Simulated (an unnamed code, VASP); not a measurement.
**TlCl: VASP beside the unnamed code**

Aim: how closely do two programs agree when they are given the same cell, functional and k mesh? The cell is taken from a series of VASP runs on this material, whose earlier steps may have relaxed, scaled or displaced it; both programs get it as it stands.

Calculated with the unnamed code; plane waves, with VASP 6.6.1 beside it; single point at LDA, single point at LDA, spin-orbit coupling and band structure at LDA.

## (1) The starting structure

It takes space group Pm-3m (No. 221, cubic). The conventional cell has a = 3.834 Å, b = 3.834 Å, c = 3.834 Å, α = 90.00°, β = 90.00°, γ = 90.00°. Nearest to Tl lie 8 Cl at 3.32 Å. Nearest to Cl lie 8 Tl at 3.32 Å. Farther neighbours and most contacts between anions are not listed.

Coordinates:

```
Tl Cl
1.0
     3.83400    0.00000    0.00000
     0.00000    3.83400    0.00000
     0.00000    0.00000    3.83400
Tl Cl
1 1
Direct
  0.00000 0.00000 0.00000
  0.50000 0.50000 0.50000
```

## (2) VASP: single point, LDA

With cell and atoms fixed, the geometry can't cause a difference; cores, projectors, grids and the points listed under the comparison can.

Lines of VASP's logs that name or quote its potential files are left out.

File INCAR:

```
SYSTEM = TlCl
PREC = Accurate
ENCUT = 400
EDIFF = 1E-08
NELM = 100
ISMEAR = 0
SIGMA = 0.02
LREAL = .FALSE.
ALGO = Normal
GGA = CA
NBANDS = 16
LORBIT = 11
LWAVE = .FALSE.
LCHARG = .FALSE.
KPAR = 4
```

File POSCAR:

```
TlCl
1.0
    3.8340000000      0.0000000000      0.0000000000
    0.0000000000      3.8340000000      0.0000000000
    0.0000000000      0.0000000000      3.8340000000
Tl Cl
1 1
Direct
    0.0000000000      0.0000000000      0.0000000000
    0.5000000000      0.5000000000      0.5000000000
```

File KPOINTS:

```
Automatic mesh
0
Gamma
8 8 8
0 0 0
```

File KPOINTS_OPT:

```
points round the band edges
26
Reciprocal
  0.5000000000   0.0000000000   0.0000000000 1
  0.5000000000   0.0000000000   0.0000000000 1
  0.4951183996   0.0000000000   0.0000000000 1
  0.5048816004   0.0000000000   0.0000000000 1
  0.5000000000  -0.0048816004   0.0000000000 1
  0.5000000000   0.0048816004   0.0000000000 1
  0.5000000000   0.0000000000  -0.0048816004 1
  0.5000000000   0.0000000000   0.0048816004 1
  0.4816939984   0.0000000000   0.0000000000 1
  0.5183060016   0.0000000000   0.0000000000 1
  0.5000000000  -0.0183060016   0.0000000000 1
  0.5000000000   0.0183060016   0.0000000000 1
  0.5000000000   0.0000000000  -0.0183060016 1
  0.5000000000   0.0000000000   0.0183060016 1
  0.4951183996   0.0000000000   0.0000000000 1
  0.5048816004   0.0000000000   0.0000000000 1
  0.5000000000  -0.0048816004   0.0000000000 1
  0.5000000000   0.0048816004   0.0000000000 1
  0.5000000000   0.0000000000  -0.0048816004 1
  0.5000000000   0.0000000000   0.0048816004 1
  0.4816939984   0.0000000000   0.0000000000 1
  0.5183060016   0.0000000000   0.0000000000 1
  0.5000000000  -0.0183060016   0.0000000000 1
  0.5000000000   0.0183060016   0.0000000000 1
  0.5000000000   0.0000000000  -0.0183060016 1
  0.5000000000   0.0000000000   0.0183060016 1
```

PAW data sets: Tl_d and Cl (LDA family, release 64).

Launch:

```bash
$ mpirun -np 4 vasp_std
```

Numbers of over 12 decimals in the logs are rounded to 6 here.

The program printed:

```text
[banner, memory and clock lines left out]
running    4 mpi-ranks, on    1 nodes
 distrk:  each k-point on    1 cores,    4 groups
 distr:  one band on    1 cores,    1 groups

 POSCAR found type information on POSCAR TlCl
 POSCAR found :  2 types and       2 ions
 LDA part: xc-table for (Slater(with rela. corr.)+CA(PZ))
 , standard interpolation
 POSCAR, INCAR and KPOINTS ok, starting setup
 FFT: planning ... GRIDC
 FFT: planning ... GRID_SOFT
 FFT: planning ... GRID
 WAVECAR not read
 entering main loop
       N       E                     dE             d eps       ncg     rms          rms(c)
DAV:   1     0.825748804866E+02    0.82575E+02   -0.87945E+03  1192   0.890E+02
DAV:   2    -0.445189811871E+01   -0.87027E+02   -0.84398E+02  1432   0.211E+02
DAV:   3    -0.729205384432E+01   -0.28402E+01   -0.28363E+01  1392   0.350E+01
DAV:   4    -0.731144000062E+01   -0.19386E-01   -0.19385E-01  1432   0.337E+00
DAV:   5    -0.731171730353E+01   -0.27730E-03   -0.27730E-03  1384   0.371E-01    0.314E+00
DAV:   6    -0.697780004994E+01    0.33392E+00   -0.63551E-01  1248   0.438E+00    0.204E+00
DAV:   7    -0.694996652549E+01    0.27834E-01   -0.89696E-02  1304   0.149E+00    0.122E+00
DAV:   8    -0.694390741321E+01    0.60591E-02   -0.17614E-02  1288   0.873E-01    0.269E-01
DAV:   9    -0.694353841109E+01    0.36900E-03   -0.16473E-03  1352   0.215E-01    0.107E-01
DAV:  10    -0.694357341653E+01   -0.35005E-04   -0.15490E-04  1296   0.679E-02    0.401E-02
DAV:  11    -0.694357063382E+01    0.27827E-05   -0.20083E-05  1320   0.259E-02    0.135E-02
DAV:  12    -0.694357086865E+01   -0.23483E-06   -0.11189E-06  1392   0.713E-03    0.965E-03
DAV:  13    -0.694357055132E+01    0.31733E-06   -0.10896E-06  1304   0.567E-03    0.131E-03
DAV:  14    -0.694357055508E+01   -0.37610E-08   -0.56770E-08  1336   0.137E-03
   1 F= -.69435706E+01 E0= -.69435706E+01  d E =-.213379E-14
 Start KPOINTS_OPT (optional k-point list driver)
k-point batch [1-26\26]
       N       E                     dE             ncg
DAV:   1     0.234214525998E+03   -0.11352E+05      872
DAV:   2    -0.206209282776E+04   -0.22963E+04     1024
DAV:   3    -0.213638671195E+04   -0.74294E+02     1040
DAV:   4    -0.213680757954E+04   -0.42087E+00     1192
DAV:   5    -0.213681287848E+04   -0.52989E-02     1160
DAV:   6    -0.213681298138E+04   -0.10291E-03     1200
DAV:   7    -0.213681298382E+04   -0.24395E-05     1200
DAV:   8    -0.213681298389E+04   -0.63854E-07     1248
DAV:   9    -0.213681298389E+04   -0.17308E-08      992
```

OUTCAR, selected parts (step 2):

```text
ion  position               nearest neighbor table
   1  0.000  0.000  0.000-   2 3.32   2 3.32   2 3.32   2 3.32   2 3.32   2 3.32   2 3.32   2 3.32

  LATTYP: Found a simple cubic cell.
 ALAT       =     3.8340000000

 Subroutine GETGRP returns: Found 48 space group operations
 (whereof 48 operations were pure point group operations)

The static configuration has the point symmetry O_h .

 Found     35 irreducible k-points:

   k-points           NKPTS =     35   k-points in BZ     NKDIM =     35   number of bands    NBANDS=     16

   dimension x,y,z NGX =    28 NGY =   28 NGZ =   28
   dimension x,y,z NGXF=    56 NGYF=   56 NGZF=   56

   ENCUT  =  400.0 eV  29.40 Ry    5.42 a.u.   6.25  6.25  6.25*2*pi/ulx,y,z

   NELECT =      20.0000    total number of electrons

 k-points in reciprocal lattice and weights: Automatic mesh
   0.00000000  0.00000000  0.00000000       0.002
   0.12500000  0.00000000  0.00000000       0.012
   0.25000000  0.00000000  0.00000000       0.012
   0.37500000  0.00000000  0.00000000       0.012
   0.50000000  0.00000000  0.00000000       0.006
   0.12500000  0.12500000  0.00000000       0.023
   0.25000000  0.12500000  0.00000000       0.047
   0.37500000  0.12500000  0.00000000       0.047
   0.50000000  0.12500000  0.00000000       0.023
[...]
0.50000000  0.50000000  0.37500000       0.012
   0.50000000  0.50000000  0.50000000       0.002

 average (electrostatic) potential at core
       1 -85.5390       2 -95.4520

 E-fermi :   2.5733

 k-point     1 :       0.0000    0.0000    0.0000
  band No.  band energies     occupation
    ...
      6      -7.2063      2.00000
      7      -2.2084      2.00000
      8       0.9373      2.00000
      9       0.9373      2.00000
     10       0.9373      2.00000
     11      10.0842      0.00000
     12      10.0842      0.00000
     13      10.1154      0.00000
     14      10.1154      0.00000
     15      10.1154      0.00000
    ...

 k-point     2 :       0.1250    0.0000    0.0000
  band No.  band energies     occupation
    ...
      6      -7.2051      2.00000
      7      -2.3486      2.00000
      8       0.9994      2.00000
      9       0.9994      2.00000
     10       1.0570      2.00000
     11       8.5322      0.00000
     12       9.9307      0.00000
     13       9.9307      0.00000
     14      10.1797      0.00000
     15      11.2922      0.00000
    ...

 k-point     3 :       0.2500    0.0000    0.0000
  band No.  band energies     occupation
    ...
      6      -7.2024      2.00000
      7      -2.6710      2.00000
      8       1.1549      2.00000
      9       1.1549      2.00000
     10       1.4231      2.00000
     11       6.7245      0.00000
     12       9.4817      0.00000
     13       9.4817      0.00000
     14      10.4516      0.00000
     15      12.7588      0.00000
    ...

  Total       -1.1255198     -1.1255198     -1.1255198      0.0000000      0.0000000      0.0000000
  in kB      -31.9968620    -31.9968620    -31.9968620      0.0000000      0.0000000      0.0000000
  external PRESSURE =     -31.9968620 kB  Pullay stress =       0.0000000 kB

  energy-cutoff  :      400.00
  volume of cell :       56.36
      direct lattice vectors                 reciprocal lattice vectors
     3.834000000  0.000000000  0.000000000     0.260824204  0.000000000  0.000000000
     0.000000000  3.834000000  0.000000000     0.000000000  0.260824204  0.000000000
     0.000000000  0.000000000  3.834000000     0.000000000  0.000000000  0.260824204

 POSITION                                       TOTAL-FORCE (eV/Angst)
 -----------------------------------------------------------------------------------
      0.00000      0.00000      0.00000         0.000000      0.000000      0.000000
      1.91700      1.91700      1.91700         0.000000      0.000000      0.000000
 -----------------------------------------------------------------------------------
    total drift:                               -0.000000      0.000000      0.000000

  FREE ENERGIE OF THE ION-ELECTRON SYSTEM (eV)
  ---------------------------------------------------
  free  energy   TOTEN  =        -6.9435705551 eV

  energy  without entropy=       -6.9435705551  energy(sigma->0) =       -6.94357056

 total charge
# of ion       s       p       d       tot
------------------------------------------
    1        1.302   0.128   9.659  11.089
    2        1.600   3.456   0.000   5.055
--------------------------------------------------
tot          2.902   3.584   9.659  16.144

[... 3 further parts left out ...]
```

The run ends at a pressure of -3.20 GPa.

## (3) the unnamed code: single point, LDA

The unnamed code runs on its default PAW (the set named soft_2) files.

The same cell, functional (in two slightly different forms), mesh and smearing now go to the unnamed code, which takes its cutoff from its data sets.

File input.yaml:

```yaml
crystal:
  lattice:
    - [3.834, 0.0, 0.0]
    - [0.0, 3.834, 0.0]
    - [0.0, 0.0, 3.834]
  atoms:
    - { symbol: Tl, position: [0.0, 0.0, 0.0] }
    - { symbol: Cl, position: [0.5, 0.5, 0.5] }
hamiltonian:
  xc: lda
  pseudopotentials: { kind: paw }
kpoints:
  mp_grid: { grid: [8, 8, 8] }
scf:
  occupations: { method: gaussian, width: 0.02 }
  n_extra_bands: 4
output:
  forces: true
  stress: true
  eigenvalues: true
  write_density: true
  write_potential: true
  elf: true
  volumetric_format: npy
```

Launch:

```bash
$ dft run input.yaml --threads 2 --pin off --max-ram 4608MiB --backend cpu --events-out ev --progress --plain --runs-dir out
```

The program printed:

```text
scf.n_extra_bands = 4 over 10 filled bands (N_el = 20.0): the run solves 14 bands
Engine: dft, aarch64-unknown-linux-gnu
Pseudopotentials: kind: paw
Pseudopotential: Tl, paw, valence charge 13, recommended cutoff 420 eV (normal), Tl.paw
Pseudopotential: Cl, paw, valence charge 7, recommended cutoff 420 eV (normal), Cl.paw
Functional definition: SPW92
  exchange = slater_x
  correlation = pw_c
Crystal: 2 atoms, lattice volume = 56.358 Å³
Basis set: ecut = 420 eV, 1141 PW (Γ)
Bands: 14, of which v1, the nominal top of the filled ones, is band 10 counted from 1 (9 counted from 0)
Symmetry: 48 space group operations
Space group: Pm-3m (ITA 221), of the structure as read, at distance tolerance 3.8e-5 Å
k-points: 35 of 512
Non-local potential: Tl, projectors of the file, l = 0: 2, l = 1: 2, l = 2: 2, l = 3: 1
Non-local potential: Cl, projectors of the file, l = 0: 2, l = 1: 2, l = 2: 2
PAW form: soft (Blöchl's): semilocal exchange-correlation on the pseudo side does not see the compensation charge
PAW frozen core: Tl, regenerated for the run's functional, and the local potential with it (the file was generated under x = pbe(κ = 0.804, μ = 0.219515), c = pbe(β = 0.066725))
PAW frozen core: Cl, regenerated for the run's functional, and the local potential with it (the file was generated under x = pbe(κ = 0.804, μ = 0.219515), c = pbe(β = 0.066725))
PAW one-centre angular grid: Tl, 590 points (default); XC on 64 Gauss nodes
PAW one-centre angular grid: Cl, 110 points (default); XC on 64 Gauss nodes
Initial density: superposition of atomic densities (neutral atoms: chi_scale 0, normalization atom), corrected by the library's trained network
Initial wavefunctions: pseudopotential atomic-orbital guess
Functional: x = slater, c = lda
SCF iter   1: F=—  HF=-12192.403716 eV  |F-HF|=—  |Δ(HF+E_count)|=         —  Δρ=6.97e-3  dr2=4.07e-2  ethr=1.77e-3  ⟨swp⟩=6.3  Hψ=2700  notcnv=0
preconditioner: auto → none  [insulator: Δε(μ)=1.728 eV  Ē_g=13.158 eV  σ=0.020 eV  W_gap=1.00  n_scr=6 (ndim 8)  ℏωp=22.1 eV  f_vac=0.000  D(μ)=0.00/eV (n_scr^D=0)  ε∞_Penn≈3.8]
SCF iter   2: F=—  HF=-12192.389971 eV  |F-HF|=—  |Δ(HF+E_count)|=   1.37e-2  Δρ=3.02e-3  dr2=4.13e-3  ethr=2.04e-4  ⟨swp⟩=2.3  Hψ=1089  notcnv=0
SCF iter   3: F=—  HF=-12192.388700 eV  |F-HF|=—  |Δ(HF+E_count)|=   1.27e-3  Δρ=1.16e-3  dr2=4.96e-4  ethr=2.06e-5  ⟨swp⟩=2.0  Hψ=979  notcnv=0
SCF iter   4: F=—  HF=-12192.388551 eV  |F-HF|=—  |Δ(HF+E_count)|=   1.49e-4  Δρ=3.65e-4  dr2=4.40e-5  ethr=2.48e-6  ⟨swp⟩=1.0  Hψ=491  notcnv=0
SCF iter   5: F=—  HF=-12192.388534 eV  |F-HF|=—  |Δ(HF+E_count)|=   1.69e-5  Δρ=4.47e-5  dr2=5.52e-7  ethr=2.20e-7  ⟨swp⟩=2.2  Hψ=831  notcnv=0
SCF iter   6: F=-12192.388534 eV  HF=-12192.388534 eV  |F-HF|=5.78e-10  |Δ(HF+E_count)|=   1.01e-7  Δρ=4.21e-6  dr2=6.19e-9  ethr=5.00e-10  ⟨swp⟩=8.0  Hψ=3142  notcnv=0
SCF 1 converged in 6 iterations: F = -12192.388534 eV  dr2 = 6.19e-9
  greatest PAW one-centre occupation: 0.966 electrons in one spin orbital (limit 2), on the Tl atom at site 0 (counted from 0), in its partial waves of l = 2
SCF converged after 6 iterations
Free energy (F): -12192.388534 eV
Harris-Foulkes:  -12192.388534 eV  (|F-HF|=5.78e-10)
Internal energy: -12192.388534 eV  (E = F + TS)
E sigma→0 (E₀):  -12192.388534 eV
Fermi energy:    5.806483 eV
--- Per-component energies (eV) ---
  E_band       = -44.738198
  E_kinetic    = 490.965365
  E_local      = -1194.531541  (includes V_loc(G=0)·N_el)
  E_nonlocal   = 352.240361
  E_hartree    = 419.841249
  E_xc         = -334.288921
  E_vxc        = -263.560277  (∫ρ·V_xc dr)
  E_paw        = -10491.050259  (= ΣΔE_a)
  E_vpaw       = -269.536592  (= ΣTr[D̂ρ^β])
  E_aug_tail   = 0.000132  (compensation charges beyond the density's cutoff)
  E_ewald      = -1435.613851
  E_core_change = 0.048931  (= ΣΔE_core)
  E_smearing   = -0.000000  (= −TS)
  E_closure    = 0.000000  (closes the sum)
  Σ components = -12192.388534   (vs F -12192.388534, Δ=0.00e0)
--- Forces (eV/Å), atoms counted from 1 ---
  atom   1  Tl     0.00000000    -0.00000000     0.00000000
  atom   2  Cl     0.00000000    -0.00000000     0.00000000
  max |Σ_I F_I| component: 2.21e-29 eV/Å
--- Stress (GPa, compression-positive) ---
       -3.159050       0.000000       0.000000
        0.000000      -3.159050       0.000000
        0.000000       0.000000      -3.159050
  P = ⅓ Tr σ = -3.1591 GPa (-31.591 kbar)
--- Band table (eV; the first three rows and the last of 35) ---
  k-point 0: bands = [... 6 lower, 0.1745, 3.3636, 3.3636, 3.3636, 12.4718, 12.4718, 12.5311, 12.5311]
  k-point 1: bands = [... 6 lower, 0.0381, 3.4255, 3.4255, 3.4795, 10.9445, 12.3429, 12.3429, 12.5658]
  k-point 2: bands = [... 6 lower, -0.2770, 3.5810, 3.5810, 3.8379, 9.1383, 11.8884, 11.8884, 12.8328]
  k-point 34: bands = [... 6 lower, 2.5934, 2.8673, 2.8673, 2.8673, 7.2063, 7.2063, 7.2063, 17.4744]
```

The job ended after 1.4 s (2 threads of Arm Neoverse V1, shared host; peak memory 0.3 GiB; 2.5 s of CPU time).

Reading the cycles: dr2 is the Hartree energy of the density residual (eV), the measure of convergence; HF is the Harris–Foulkes estimate of the energy, which meets the free energy F at convergence.

The run ends at a pressure of -3.16 GPa.

## (4) Differences

Known differences besides the potentials themselves: the two LDA forms differ slightly; the cutoff is 420 eV in the unnamed code and 400 eV in VASP; VASP's log shows a relativistic correction to its local exchange, the unnamed code's none. Total energies have different zeros and are not compared.

Compared:

| quantity | unnamed code | VASP | difference |
| --- | --- | --- | --- |
| pressure (GPa) | -3.16 | -3.20 | +0.04 |
| gap on the k mesh (eV) | 1.863 | 1.842 | +0.021 |

A gap on the mesh is an upper bound, since the band edges may lie between its points; neither run holds spin-orbit coupling, which can move the band edges of a compound of Tl. The unnamed code's pressure holds a Pulay correction of 0.02 GPa; VASP's holds none.

## (5) Further runs

Further runs change the set-up of one program: the unnamed code's method, potentials or start, or VASP's data sets, cutoff or form of LDA. The table gives the unnamed code less VASP for each quantity, since a change that brings one quantity closer may part another.

| run | pressure (GPa) | gap on the k mesh (eV) |
| --- | --- | --- |
| as above | 0.041 | 0.021 |
| unnamed code's all-electron LAPW method | 0.046 | 0.020 |

The further unnamed-code run took 6.1 s on 2 threads of Arm Neoverse V1, shared host.

## (6) the unnamed code: single point, LDA, spin-orbit coupling

With cell and atoms fixed, the geometry can't cause a difference; cores, projectors, grids and the points listed under the comparison can.

The cell is taken from a series of VASP runs on this material, whose earlier steps may have relaxed, scaled or displaced it; both programs get it as it stands.

input.yaml, the sections that differ from step 3:

```yaml
hamiltonian:
  xc: lda
  pseudopotentials: { kind: paw_fr }
magnetization:
  noncollinear: true
  spin_orbit: true
scf:
  occupations: { method: gaussian, width: 0.02 }
  n_extra_bands: 8
# crystal, kpoints, output: as in step 3
```

The program printed:

```text
[...]
non-collinear run that drives no moment, with spin-orbit: no starting moment large enough to seed its density (crystal.atoms[].spin), no starting occupations that ask for one, no magnetisation constraint and no magnetic field, so the semilocal B_xc is pinned to zero
Crystal: 2 atoms, lattice volume = 56.358 Å³
Basis set: ecut = 420 eV, 1141 PW (Γ)
[...]
k-point 0: bands = [... 16 lower, 3.3977, 3.3977, 3.3977, 3.3977, 10.9670, 10.9670, 12.4778, 12.4778, ... 4 higher]
  k-point 1: bands = [... 16 lower, 3.4587, 3.4587, 3.4975, 3.4975, 10.3262, 10.3262, 11.9328, 11.9328, ... 4 higher]
  k-point 2: bands = [... 16 lower, 3.6109, 3.6109, 3.8294, 3.8294, 8.8463, 8.8463, 11.2912, 11.2912, ... 4 higher]
  k-point 34: bands = [... 16 lower, 2.8649, 2.8649, 2.8649, 2.8649, 6.2701, 6.2701, 7.5578, 7.5578, ... 4 higher]
[key lines of the parts left out:]
SCF converged after 7 iterations
Magnetization: |M| = 0.0000 μB,  M = (+0.0000, +0.0000, +0.0000) μB
Free energy (F): -12226.373093 eV
Fermi energy:    5.568310 eV
P = ⅓ Tr σ = -3.3484 GPa (-33.484 kbar)
```

Run time: 9.2 s. Hardware: 2 threads; peak memory 0.44 GiB; 17 s of CPU time.

The run ends at a pressure of -3.35 GPa.

(Part 1 of 2 ends here.)

[Lines on the potential files, build, host, timing and source positions are cut from VASP's logs without a mark.]

[Logs are printed without paths, hosts, clocks, repeated set-up lines and the standing remarks that a program may print on its own settings, such as how far it seeks lower states.]

[Hosts, paths, dates, database ids (printed as entryN), source tags and the programs' standing remarks are cut or masked in the printed files.]
